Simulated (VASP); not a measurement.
Si2Ru: equation of state with PBE

Crystal: Si2Ru.

```
Ru Si
1.0
     0.00000    2.84129    2.84129
     2.84129    0.00000    2.84129
     2.84129    2.84129    0.00000
Ru Si
1 2
Direct
  0.00000 0.00000 0.00000
  0.75000 0.75000 0.75000
  0.25000 0.25000 0.25000
```

The cell comes from a database or a generator and needn't be the stable form of this composition.

```json
{"Program": "VASP 6.6.1", "Task": "equation of state", "Functional": "PBE", "Potentials or basis": "VASP PAW PBE potentials, release 64 (Ru_pv, Si)", "Cutoff": "520 eV", "k mesh": "8 × 8 × 8", "Occupations": "fermi-dirac, width 0.05 eV", "Spin": "no spin polarisation"}
```

```json
{"Equilibrium volume": "15.24 Å³/atom", "Bulk modulus": "166 GPa", "Pressure derivative of the bulk modulus": "6.0"}
```

Energy against volume, from the lowest point:
```csv
volume (Å³/atom),energy (meV/atom)
14.374,29.36
14.680,11.74
14.986,2.26
15.292,0.00
15.598,4.01
15.903,13.32
16.209,27.42
```

All runs of the series together: 2.6 min on 1 thread of Intel(R) Xeon(R) Platinum 8488C (Sapphire Rapids), on a shared host.
